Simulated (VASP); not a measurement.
# Mg2FeH6 (Fm-3m) in VASP: further runs

Mg2FeH6 is run at these levels: r2SCAN; tasks: single point.

Everything below comes from runs of VASP 6.6.1. Logs are shortened: lines on timing, memory, paths and dates and some standing lists are left out, and cuts for length are marked.

### 1 The cell of the first run

The structure is cubic, space group Fm-3m (No. 225). The conventional cell has a = 6.229 Å, b = 6.229 Å, c = 6.229 Å, α = 90.00°, β = 90.00°, γ = 90.00°. Mg (site symmetry -43m) has 12 H at 2.20 Å and 4 Fe at 2.70 Å within 2.9 Å. Fe (site symmetry m-3m) has 6 H at 1.54 Å within 2.0 Å. H (site symmetry 4mm) has 1 Fe at 1.54 Å within 2.0 Å.

### 2 Single point, r2SCAN (6.71 Å³/atom)

File POSCAR:

```
Mg2FeH6
1.0
    0.0000000000      3.1146281181      3.1146281181
    3.1146281181      0.0000000000      3.1146281181
    3.1146281181      3.1146281181      0.0000000000
Mg Fe H
2 1 6
Direct
    0.2500000000      0.2500000000      0.2500000000
    0.7500000000      0.7500000000      0.7500000000
    0.0000000000      0.0000000000      0.0000000000
    0.7535700349      0.2464299651      0.2464299651
    0.2464299651      0.7535700349      0.2464299651
    0.2464299651      0.7535700349      0.7535700349
    0.7535700349      0.2464299651      0.7535700349
    0.2464299651      0.2464299651      0.7535700349
    0.7535700349      0.7535700349      0.2464299651
```

File INCAR.step1:

```
SYSTEM = Mg2FeH6
PREC     = Accurate       ! precision mode
ENCUT    = 520            ! plane-wave cutoff, eV
ISMEAR   = 0              ! smearing method
SIGMA    = 0.02           ! smearing width, eV
LREAL    = .FALSE.        ! projectors in reciprocal space
LASPH    = .TRUE.         ! aspherical terms in the spheres
NELM     = 60             ! most SCF steps
NBANDS   = 19             ! bands
GGA      = PE             ! functional
ALGO     = Normal         ! electronic algorithm
EDIFF    = 1E-4           ! SCF threshold, eV
LWAVE    = .TRUE.         ! write WAVECAR
LCHARG   = .FALSE.        ! write CHGCAR
```

File INCAR.step2:

```
SYSTEM = Mg2FeH6
PREC     = Accurate       ! precision mode
ENCUT    = 520            ! plane-wave cutoff, eV
EDIFF    = 1E-6           ! SCF threshold, eV
ISMEAR   = 0              ! smearing method
SIGMA    = 0.02           ! smearing width, eV
LREAL    = .FALSE.        ! projectors in reciprocal space
LASPH    = .TRUE.         ! aspherical terms in the spheres
NELM     = 60             ! most SCF steps
ALGO     = Normal         ! electronic algorithm
ISIF     = 2              ! what is computed and relaxed
LWAVE    = .FALSE.        ! write WAVECAR
LCHARG   = .FALSE.        ! write CHGCAR
METAGGA  = R2SCAN         ! meta-GGA
LMIXTAU  = .TRUE.       
NBANDS   = 19             ! bands
ISTART   = 1
```

File KPOINTS:

```
Automatic mesh
0
G
  8 8 8
  0 0 0
```

Potentials or basis: VASP PAW PBE potentials, release 64 (Mg, Fe, H).

On the command line:

```
> cat potpaw_PBE.64/Mg/POTCAR potpaw_PBE.64/Fe/POTCAR potpaw_PBE.64/H/POTCAR > POTCAR
> cp INCAR.step1 INCAR
> mpirun -np 1 vasp_std > vasp.out
> cp INCAR.step2 INCAR
> mpirun -np 1 vasp_std > vasp.out
```

OUTCAR:

```text
SYSTEM = Mg2FeH6
   PREC = Accurate
   ENCUT = 520
   EDIFF = 1E-6
   ISMEAR = 0
   LREAL = .FALSE.
   LASPH = .TRUE.
   NELM = 60
   ISIF = 2
   METAGGA = R2SCAN
   ISTART = 1

 ion  position               nearest neighbor table
   1  0.250  0.250  0.250-   4 2.20   7 2.20   9 2.20   5 2.20   6 2.20   9 2.20   6 2.20   7 2.20
                             8 2.20   4 2.20   5 2.20   8 2.20   3 2.70   3 2.70   3 2.70   3 2.70
   2  0.750  0.750  0.750-   6 2.20   7 2.20   9 2.20   4 2.20   5 2.20   9 2.20   4 2.20   7 2.20
                             8 2.20   5 2.20   6 2.20   8 2.20   3 2.70   3 2.70   3 2.70   3 2.70
   3  0.000  0.000  0.000-   4 1.54   5 1.54   6 1.54   7 1.54   8 1.54   9 1.54   2 2.70   2 2.70
                             2 2.70   1 2.70   1 2.70   1 2.70   2 2.70   1 2.70
   4  0.754  0.246  0.246-   3 1.54   2 2.20   1 2.20   2 2.20   1 2.20
   5  0.246  0.754  0.246-   3 1.54   2 2.20   1 2.20   2 2.20   1 2.20
   6  0.246  0.754  0.754-   3 1.54   2 2.20   2 2.20   1 2.20   1 2.20
   7  0.754  0.246  0.754-   3 1.54   2 2.20   2 2.20   1 2.20   1 2.20
   8  0.246  0.246  0.754-   3 1.54   2 2.20   1 2.20   2 2.20   1 2.20
   9  0.754  0.754  0.246-   3 1.54   2 2.20   2 2.20   1 2.20   1 2.20

  LATTYP: Found a face centered cubic cell.
 ALAT       =     6.2292562362

  Lattice vectors:

 A1 = (   0.0000000000,   3.1146281181,   3.1146281181)
 A2 = (   3.1146281181,   0.0000000000,   3.1146281181)
 A3 = (   3.1146281181,   3.1146281181,   0.0000000000)

Analysis of symmetry for initial positions (statically):
=====================================================================
 Subroutine PRICEL returns:
 Original cell was already a primitive cell.

 Routine SETGRP: Setting up the symmetry group for a
 face centered cubic supercell.

 Subroutine GETGRP returns: Found 48 space group operations
 (whereof 48 operations were pure point group operations)
 out of a pool of 48 trial point group operations.

The static configuration has the point symmetry O_h .

Analysis of symmetry for dynamics (positions and initial velocities):
=====================================================================
 Subroutine PRICEL returns:
 Original cell was already a primitive cell.

 Routine SETGRP: Setting up the symmetry group for a
 face centered cubic supercell.

 Subroutine GETGRP returns: Found 48 space group operations
 (whereof 48 operations were pure point group operations)
 out of a pool of 48 trial point group operations.

The dynamic configuration has the point symmetry O_h .

 Subroutine INISYM returns: Found 48 space group operations
 (whereof 48 operations are pure point group operations),
 and found     1 'primitive' translations

----------------------------------------------------------------------------------------

                                     Primitive cell

  volume of cell :      60.4294

  direct lattice vectors                    reciprocal lattice vectors
     0.000000000  3.114628118  3.114628118    -0.160532809  0.160532809  0.160532809
     3.114628118  0.000000000  3.114628118     0.160532809 -0.160532809  0.160532809
     3.114628118  3.114628118  0.000000000     0.160532809  0.160532809 -0.160532809

  length of vectors
     4.404749326  4.404749326  4.404749326     0.278050981  0.278050981  0.278050981

  position of ions in fractional coordinates (direct lattice)
     0.250000000  0.250000000  0.250000000
     0.750000000  0.750000000  0.750000000
     0.000000000  0.000000000  0.000000000
     0.753570035  0.246429965  0.246429965
     0.246429965  0.753570035  0.246429965
     0.246429965  0.753570035  0.753570035
     0.753570035  0.246429965  0.753570035
     0.246429965  0.246429965  0.753570035
     0.753570035  0.753570035  0.246429965

  ion indices of the primitive-cell ions
   primitive index   ion index
                 1           1
                 2           2
                 3           3
                 4           4
                 5           5
                 6           6
                 7           7
                 8           8
                 9           9

----------------------------------------------------------------------------------------

 KPOINTS: Automatic mesh

Automatic generation of k-mesh.
 Grid dimensions read from file:
 generate k-points for:    8    8    8

 Generating k-lattice:

  Cartesian coordinates                     Fractional coordinates (reciprocal lattice)
    -0.020066601  0.020066601  0.020066601     0.125000000  0.000000000  0.000000000
     0.020066601 -0.020066601  0.020066601     0.000000000  0.125000000  0.000000000
     0.020066601  0.020066601 -0.020066601     0.000000000  0.000000000  0.125000000

  Length of vectors
     0.034756373  0.034756373  0.034756373

  Shift w.r.t. Gamma in fractional coordinates (k-lattice)
     0.000000000  0.000000000  0.000000000

 Subroutine IBZKPT returns following result:
 ===========================================

 Found     29 irreducible k-points:

 Following reciprocal coordinates:
            Coordinates               Weight
  0.000000  0.000000  0.000000      1.000000
  0.125000  0.000000  0.000000      8.000000
  0.250000  0.000000  0.000000      8.000000
  0.375000  0.000000  0.000000      8.000000
  0.500000  0.000000  0.000000      4.000000
  0.125000  0.125000  0.000000      6.000000
[... 16 lines left out ...]
  0.500000  0.250000  0.125000     48.000000
 -0.375000  0.250000  0.125000     24.000000
 [... further k-points ...]
   k-points           NKPTS =     29   k-points in BZ     NKDIM =     29   number of bands    NBANDS=     19
   number of dos      NEDOS =    301   number of ions     NIONS =      9
   total plane-waves  NPLWV =  46656
   dimension x,y,z NGX =    36 NGY =   36 NGZ =   36
   dimension x,y,z NGXF=    72 NGYF=   72 NGZF=   72
   ions per type =               2   1   6
   NGX,Y,Z   is equivalent  to a cutoff of  13.59, 13.59, 13.59 a.u.
   NGXF,Y,Z  is equivalent  to a cutoff of  27.17, 27.17, 27.17 a.u.
 SYSTEM =  Mg2FeH6
   PREC   = accura    normal or accurate (medium, high low for compatibility)
   ISTART =      1    job   : 0-new  1-cont  2-samecut
   ICHARG =      0    charge: 1-file 2-atom 10-const
   ISPIN  =      1    spin polarized calculation?
   LNONCOLLINEAR =      F non collinear calculations
   LSORBIT =      F    spin-orbit coupling
   LASPH  =      T    aspherical Exc in radial PAW
   ENCUT  =  520.0 eV  38.22 Ry    6.18 a.u.   8.19  8.19  8.19*2*pi/ulx,y,z
   NELM   =     60;   NELMIN=  2; NELMDL=  0     # of ELM steps
   EDIFF  = 0.1E-05   stopping-criterion for ELM
   LREAL  =      F    real-space projection
   EDIFFG = 0.1E-04   stopping-criterion for IOM
   NSW    =      0    number of steps for IOM
   IBRION =     -1    ionic relax: 0-MD 1-quasi-New 2-CG
   NFREE  =      0    steps in history (QN), initial steepest desc. (CG)
   ISIF   =      2    stress and relaxation
   ISYM   =      2    0-nonsym 1-usesym 2-fastsym
   POTIM  = 0.5000    time-step for ionic-motion
   TEBEG  =    0.0;   TEEND  =   0.0 temperature during run
   PSTRESS=    0.0 pullay stress
   NELECT =      18.0000    total number of electrons
   NUPDOWN=      -1.0000    fix difference up-down
   EMIN   =  10.00;   EMAX   =-10.00  energy-range for DOS
   EFERMI =   0.00;   METHOD = LEGACY
   ISMEAR =     0;   SIGMA  =   0.02  broadening in eV -4-tet -1-fermi 0-gaus
   EFERMI_NEDOS =   21; number of points for ismear=-14 and -15
   IALGO  =     38    algorithm
   IMIX   =      4    mixing-type and parameters
     AMIX     =   0.40;   BMIX     =  1.00
     AMIX_MAG =   1.60;   BMIX_MAG =  1.00
  volume/ion in A,a.u.               =       6.71        45.31
  Fermi-wavevector in a.u.,A,eV,Ry     =   1.093325  2.066086 16.263868  1.195361
  Thomas-Fermi vector in A             =   2.229609
   LORBIT       =      0    0 simple, 1 ext, 2 COOP (PROOUT), +10 PAW based schemes
   METAGGA = R2SCAN    functional components
   LHFCALC =     F    Hartree Fock is set to
   AEXX    =    0.0000 exact exchange contribution
   IVDW    =     0    specifies the selected vdW correction
   LEPSILON=     F    determine dielectric tensor
   LRPA    =     F    only Hartree local field effects (RPA)
 non-spin polarized calculation
 Gauss-broadening in eV      SIGMA  =   0.02
  energy-cutoff  :      520.00
  volume of cell :       60.43
 maximum number of plane-waves:      1660
 NGX is ok and might be reduce to    36
   NGX = 17   NGY = 17   NGZ = 17

 number of electron      18.0000006 magnetization

 Free energy of the ion-electron system (eV)
  ---------------------------------------------------
  ext. energy  EPLUGINS =         0.00000000
  ---------------------------------------------------
  free energy    TOTEN  =       -46.21208482 eV

  energy without entropy =      -46.21208482  energy(sigma->0) =      -46.21208482

 E-fermi :   2.6720     XC(G=0): -10.9983

 val. band max:        2.5407561215   @ k =  -0.2500   0.5000   0.2500
 cond. band min:       5.0441768475   @ k =   0.5000   0.5000   0.0000
 fundamental gap:      2.5034207260
 Fermi energy:         2.6719536291

 k-point     1 :       0.0000    0.0000    0.0000
  band No.  band energies     occupation
      1      -7.6683      2.00000
      2      -0.6996      2.00000
      3      -0.6996      2.00000
      4       0.2033      2.00000
      5       0.2033      2.00000
      6       0.2033      2.00000
[... 11 lines left out ...]
     18      10.5905      0.00000
     19      11.6653      0.00000

 k-point     2 :       0.1250    0.0000    0.0000
  band No.  band energies     occupation
      1      -7.4907      2.00000
      2      -0.8388      2.00000
      3      -0.8388      2.00000
      4      -0.4913      2.00000
      5       0.2834      2.00000
      6       0.2834      2.00000
[... 11 lines left out ...]
     18      11.5476      0.00000
     19      12.4168      0.00000

 k-point     3 :       0.2500    0.0000    0.0000
  band No.  band energies     occupation
      1      -6.9654      2.00000
      2      -1.9049      2.00000
      3      -1.0989      2.00000
      4      -1.0989      2.00000
      5       0.4349      2.00000
      6       0.4349      2.00000
[... 11 lines left out ...]
     18      13.2006      0.00000
     19      14.3093      0.00000

 k-point     4 :       0.3750    0.0000    0.0000
  band No.  band energies     occupation
      1      -6.1235      2.00000
      2      -3.4206      2.00000
      3      -1.3034      2.00000
      4      -1.3034      2.00000
      5       0.5722      2.00000
      6       0.5722      2.00000
[... 407 lines left out ...]
     18      13.9772      0.00000
     19      14.6725      0.00000

 k-point    23 :       0.5000    0.2500    0.1250
  band No.  band energies     occupation
      1      -5.7007      2.00000
      2      -3.2372      2.00000
      3      -1.6892      2.00000
      4      -1.4922      2.00000
      5      -0.4378      2.00000
      6       0.4957      2.00000
[... 11 lines left out ...]
     18      14.3301      0.00000
     19      15.6586      0.00000

 k-point    24 :      -0.3750    0.2500    0.1250
  band No.  band energies     occupation
      1      -4.8826      2.00000
      2      -4.2134      2.00000
      3      -1.8090      2.00000
      4      -1.5776      2.00000
      5      -0.4033      2.00000
      6       0.4811      2.00000
[... 11 lines left out ...]
     18      16.4454      0.00000
     19      16.5144      0.00000

 [... further k-points ...]
[... 5 lines left out ...]
  --------------------------------------------------------------------------------------
  -------------------------------------------------------------------------------------
  Total        2.0857204      2.0857204      2.0857204      0.0000000      0.0000000      0.0000000
  in kB       55.2991010     55.2991010     55.2991010      0.0000000      0.0000000      0.0000000
  external PRESSURE =      55.2991010 kB  Pullay stress =       0.0000000 kB

 VOLUME and BASIS-vectors are now :
 -----------------------------------------------------------------------------
  energy-cutoff  :      520.00
  volume of cell :       60.43
      direct lattice vectors                 reciprocal lattice vectors
     0.000000000  3.114628118  3.114628118    -0.160532809  0.160532809  0.160532809
     3.114628118  0.000000000  3.114628118     0.160532809 -0.160532809  0.160532809
     3.114628118  3.114628118  0.000000000     0.160532809  0.160532809 -0.160532809

 POSITION                                       TOTAL-FORCE (eV/Angst)
 -----------------------------------------------------------------------------------
      1.55731      1.55731      1.55731         0.000000     -0.000000      0.000000
      4.67194      4.67194      4.67194         0.000000      0.000000     -0.000000
      0.00000      0.00000      0.00000         0.000000     -0.000000     -0.000000
      1.53508      3.11463      3.11463         0.037095     -0.000000      0.000000
      3.11463      1.53508      3.11463         0.000000      0.037095      0.000000
      4.69418      3.11463      3.11463        -0.037095     -0.000000      0.000000
      3.11463      4.69418      3.11463         0.000000     -0.037095      0.000000
      3.11463      3.11463      1.53508         0.000000     -0.000000      0.037095
      3.11463      3.11463      4.69418         0.000000     -0.000000     -0.037095
 -----------------------------------------------------------------------------------
    total drift:                               -0.000000      0.000000     -0.000000

  FREE ENERGIE OF THE ION-ELECTRON SYSTEM (eV)
  ---------------------------------------------------
  free  energy   TOTEN  =       -46.2120848218 eV

  energy  without entropy=      -46.2120848218  energy(sigma->0) =      -46.21208482
```

Wall time 4.9 min (1 thread of Intel Xeon 8259CL, shared host); peak memory 0.24 GiB.

Results:

| Property | Result |
| --- | --- |
| Free energy | -46.2121 eV |
| Pressure | 5.5 GPa |
| Largest force | 0.037 eV/Å |
| Band gap on the k mesh | 2.50 eV |

Forces in eV/Å, atoms in the order of the input:
```
Mg   0.000  0.000  0.000
Mg   0.000  0.000  0.000
Fe   0.000  0.000  0.000
H    0.037  0.000  0.000
H    0.000  0.037  0.000
H   -0.037  0.000  0.000
H    0.000 -0.037  0.000
H    0.000  0.000  0.037
H    0.000  0.000 -0.037
```

Levels at points of the mesh, in eV from the valence-band top:
| k point | band 6 | band 7 | band 8 | band 9 | band 10 | band 11 | band 12 | band 13 |
| --- | --- | --- | --- | --- | --- | --- | --- | --- |
| (0.00, 0.00, 0.00) | -2.34 | -0.78 | -0.78 | -0.78 | 6.16 | 6.16 | 6.16 | 6.16 |
| (0.50, 0.00, 0.00) | -1.91 | -0.47 | -0.28 | -0.28 | 4.20 | 4.20 | 4.85 | 6.27 |
| (0.50, 0.50, 0.00) | -2.78 | -1.37 | 0.00 | 0.00 | 2.50 | 4.64 | 7.15 | 9.44 |

Caveat: the cell stands under pressure; the PAW data sets were made with another functional, which shifts forces and pressure a little. Spin polarisation is off, so any magnetic state and its effect on volume and gap are missing.

(Continued in part 2 of 2.)
